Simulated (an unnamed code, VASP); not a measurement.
# Zn9Cu23 (Cu0.73Zn0.27, face-centred cubic solid solution) in two plane-wave programs, part 2 of 2

Aim: how closely do two programs agree when they are given the same cell, functional and k mesh? The cell is invented: As first built, before any earlier steps moved the atoms or strained the cell (in the runner's words): 2x2x2 conventional cells of the Cu type (32 atoms: 23 Cu, 9 Zn); Cu/Zn share their sites, the best of 600 random draws by like-pair counts in two shells; start lattice by linear mixing of the end members' cells; atoms moved at random by 0.02 A. It may not be a known or stable phase. Of the first pair: The structure shown is the start of the unnamed-code relaxation below; VASP solves that cell, so the two are compared at the walk's first step.

VASP 6.6.1 and the unnamed code.

So far. Step 3 (VASP: single point, PBEsol, start cell, pair 1): The run ends at a pressure of -7.81 GPa, with forces up to 0.69 eV/Å.

## Step 4: Side by side

Known differences besides the potentials themselves: the data sets hold 545 valence electrons in the unnamed code (on its default PAW (the set named soft_2) files) and 361 in VASP; the cutoff is 420 eV in the unnamed code and 520 eV in VASP (PREC = Accurate, projectors in real space); the unnamed code makes its cores anew for this functional, VASP keeps those of its PBE data sets. Total energies have different zeros and are not compared.

Forces on 9 of the 32 atoms, those with the largest forces and the largest differences (eV/Å; atoms numbered as in POSCAR):

```
atom        unnamed x, y, z           VASP x, y, z
 Cu1  -0.195, -0.095, 0.295  -0.199, -0.095, 0.301
 Cu4  0.027, -0.143, -0.078  0.027, -0.149, -0.083
Zn26  -0.073, 0.100, -0.681  -0.077, 0.098, -0.679
Zn27   -0.576, 0.116, 0.187   -0.571, 0.118, 0.185
Zn28  0.270, -0.346, -0.007  0.270, -0.342, -0.011
Zn29   0.393, 0.078, -0.310   0.390, 0.079, -0.306
Zn30    0.083, 0.237, 0.352    0.080, 0.237, 0.349
Zn31   -0.107, 0.067, 0.354   -0.106, 0.063, 0.349
Zn32  0.083, -0.042, -0.100  0.086, -0.043, -0.093
```

The forces differ by 2.8 meV/Å r.m.s., which is 1.5 % of the r.m.s. force of 0.182 eV/Å (both taken over all components).

## Step 5: unnamed code: relaxation, PBEsol

This run makes the geometry at which the two programs are then compared. The cell compared in this pair holds 378.85 Å³, against 405.20 Å³ for the pair before.

The structure compared here is the end of the unnamed-code relaxation.

This is the run of step 2 again, met here at its other cell.

## Step 6: VASP: single point, PBEsol, relaxed cell, pair 2

The same cell, functional, mesh and smearing now go to VASP, with its own data sets.

The input, INCAR:

```
SYSTEM = Zn9Cu23
PREC = Accurate
ENCUT = 600
EDIFF = 1E-06
NELM = 120
ISMEAR = 1
SIGMA = 0.15
LREAL = Auto
ALGO = Normal
GGA = PS
NBANDS = 212
LASPH = .TRUE.
LORBIT = 11
LWAVE = .FALSE.
LCHARG = .FALSE.
ISIF = 2
GGA_COMPAT = .FALSE.
KPAR = 4
```

The input, POSCAR:

```
Zn9Cu23
1.0
    7.1743280000     -0.0087830000      0.0009290000
   -0.0087830000      7.3130960000     -0.0054270000
    0.0009290000     -0.0054270000      7.2207290000
Cu Zn
23 9
Direct
    0.9994900000      0.2486200000      0.2533900000
    0.2506900000      0.9984400000      0.2513200000
    0.9984600000      0.9990400000      0.5002000000
    0.2505100000      0.0009700000      0.7503200000
    0.2503300000      0.2461300000      0.4983900000
    0.0000700000      0.5007600000      0.0004300000
    0.9979000000      0.5009800000      0.4997600000
    0.9971200000      0.7477800000      0.7497900000
    0.2506400000      0.4991000000      0.7487000000
    0.5029400000      0.9984100000      0.0010700000
    0.5009700000      0.2469400000      0.2550300000
    0.7477400000      0.9991400000      0.2531200000
    0.5021400000      0.9986000000      0.4993900000
    0.7497600000      0.9982300000      0.7488000000
    0.7500500000      0.2494400000      0.4967900000
    0.5017200000      0.5008800000      0.0000600000
    0.5025800000      0.7501500000      0.2511100000
    0.7477000000      0.4998800000      0.2527100000
    0.7474200000      0.7472800000      0.9992800000
    0.5027800000      0.5007100000      0.5009100000
    0.5046700000      0.7498700000      0.7500000000
    0.7499900000      0.5020200000      0.7493900000
    0.7476200000      0.7497600000      0.5025100000
    0.9956200000      0.9961900000      0.9997600000
    0.2531800000      0.2481800000      0.0034400000
    0.9989000000      0.2533400000      0.7412300000
    0.9914300000      0.7481600000      0.2538300000
    0.2535600000      0.4952400000      0.2556000000
    0.2564300000      0.7486300000      0.9944900000
    0.2535300000      0.7533700000      0.5072000000
    0.7473300000      0.2538000000      0.0072400000
    0.5014200000      0.2492600000      0.7429700000
```

The input, KPOINTS:

```
Automatic mesh
0
Gamma
3 3 3
0 0 0
```

The projector-augmented-wave data sets are Cu and Zn (PBE family, release 64).

Launch:

```bash
$ mpirun -np 4 vasp_std
```

Numbers of over 12 decimals in the logs are rounded to 6 here.

The log of the run:

```text
[banner, memory and clock lines left out]
running    4 mpi-ranks, on    1 nodes
[...]
[... a notice as in an earlier step ...]

 LDA part: xc-table for (Slater+PW92), standard interpolation
 POSCAR, INCAR and KPOINTS ok, starting setup
[...]
entering main loop
       N       E                     dE             d eps       ncg     rms          rms(c)
DAV:   1     0.430923138600E+04    0.43092E+04   -0.15862E+05  5936   0.334E+03
DAV:   2     0.817457135401E+03   -0.34918E+04   -0.33821E+04  5936   0.782E+02
DAV:   3    -0.628129082754E+02   -0.88027E+03   -0.83870E+03  5936   0.347E+02
DAV:   4    -0.140778105921E+03   -0.77965E+02   -0.74283E+02  7028   0.131E+02
[...]
DAV:  19    -0.114982780580E+03    0.17005E-05   -0.59952E-06  5560   0.300E-02    0.755E-03
DAV:  20    -0.114982779252E+03    0.13286E-05   -0.22148E-06  3320   0.205E-02    0.283E-03
DAV:  21    -0.114982779232E+03    0.19376E-07   -0.84868E-07  3136   0.111E-02
   1 F= -.11498278E+03 E0= -.11498746E+03  d E =0.140563E-01
```

From OUTCAR (step 6):

```text
  Total        1.8864926      1.9677980      1.7637083      0.1172236      0.0098588     -0.0830538
  in kB        7.9781653      8.3220138      7.4588983      0.4957505      0.0416937     -0.3512426
  external PRESSURE =       7.9196925 kB  Pullay stress =       0.0000000 kB

 POSITION                                       TOTAL-FORCE (eV/Angst)
 -----------------------------------------------------------------------------------
      7.16872      1.80803      1.82924         0.000735      0.001620      0.005734
      1.79000      7.29812      1.80953         0.003797      0.001844      0.001865
      7.15497      7.29459      3.60731        -0.000971      0.002783      0.000810
      1.79793      0.00082      5.41808         0.002011     -0.002051     -0.004577
      1.79425      1.79507      3.59764        -0.000588     -0.001674     -0.002606
     -0.00390      3.66210      0.00039        -0.002755     -0.001732      0.000859
      7.15533      3.65224      3.60684        -0.003649     -0.004559      0.003431
      7.14779      5.45576      5.41090        -0.004122     -0.000985     -0.002141
      1.79449      3.64370      5.40368        -0.001160      0.000667     -0.003725
      3.59949      7.29705      0.00278         0.002956     -0.003681      0.002117
      3.59219      1.80011      1.84063         0.002331     -0.001491      0.006206
      5.35599      7.29887      1.82298        -0.005371     -0.000420      0.004195
      3.59421      7.29574      3.60101         0.002225      0.000442     -0.002499
      5.37095      7.28950      5.40216        -0.002180     -0.006474     -0.003959
[...]
-----------------------------------------------------------------------------------
    total drift:                               -0.001534     -0.001519     -0.005033

  FREE ENERGIE OF THE ION-ELECTRON SYSTEM (eV)
  ---------------------------------------------------
  free  energy   TOTEN  =      -114.9827792322 eV

  energy  without entropy=     -114.9968355000  energy(sigma->0) =     -114.98746465

[... 1 part as in an earlier step ...]

[... 2 further parts left out ...]
[key lines of the parts left out:]
E-fermi :   6.7684
```

The run ends at a pressure of 0.79 GPa, with forces up to 0.011 eV/Å.

## Step 7: Differences

What differs besides the data sets and the points named for the pairs above, as far as they apply: the data sets hold 545 valence electrons in the unnamed code (on its default PAW (the set named soft_2) files) and 361 in VASP; the cutoff is 420 eV in the unnamed code and 600 eV in VASP (PREC = Accurate, projectors in real space); the unnamed code's pressure holds a Pulay correction, VASP's none. Total energies have different zeros and are not compared.

Both answers:

| quantity | unnamed code | VASP | difference |
| --- | --- | --- | --- |
| pressure (GPa) | 0.03 | 0.79 | -0.76 |

The largest component of a force difference here is 11 meV/Å.

## Step 8: Summary of results

```
r.m.s. force difference (single point, PBEsol, start cell, pair 1)  : 2.8 meV/Å
difference in pressure (single point, PBEsol, relaxed cell, pair 2) : -0.76 GPa
```

**Reading.** The difference in pressure is -0.76 GPa (single point, PBEsol, relaxed cell, pair 2), within the 1 GPa picked in this series as the mark of a large difference. The data sets hold unlike numbers of valence electrons (545 in the unnamed code and 361 in VASP), so part of the differences may come from the potentials. Such differences can come from data sets, numerical settings and the points named under the comparisons, not from the functional's error against experiment.

[Lines on the potential files, build, host, timing and source positions are cut from VASP's logs without a mark.]

[Logs are printed without paths, hosts, clocks, repeated set-up lines and the standing remarks that a program may print on its own settings, such as how far it seeks lower states.]

[Hosts, paths, dates, database ids (printed as entryN), source tags and the programs' standing remarks are cut or masked in the printed files.]

[VASP runs that did not converge can be left out without a line of their own.]
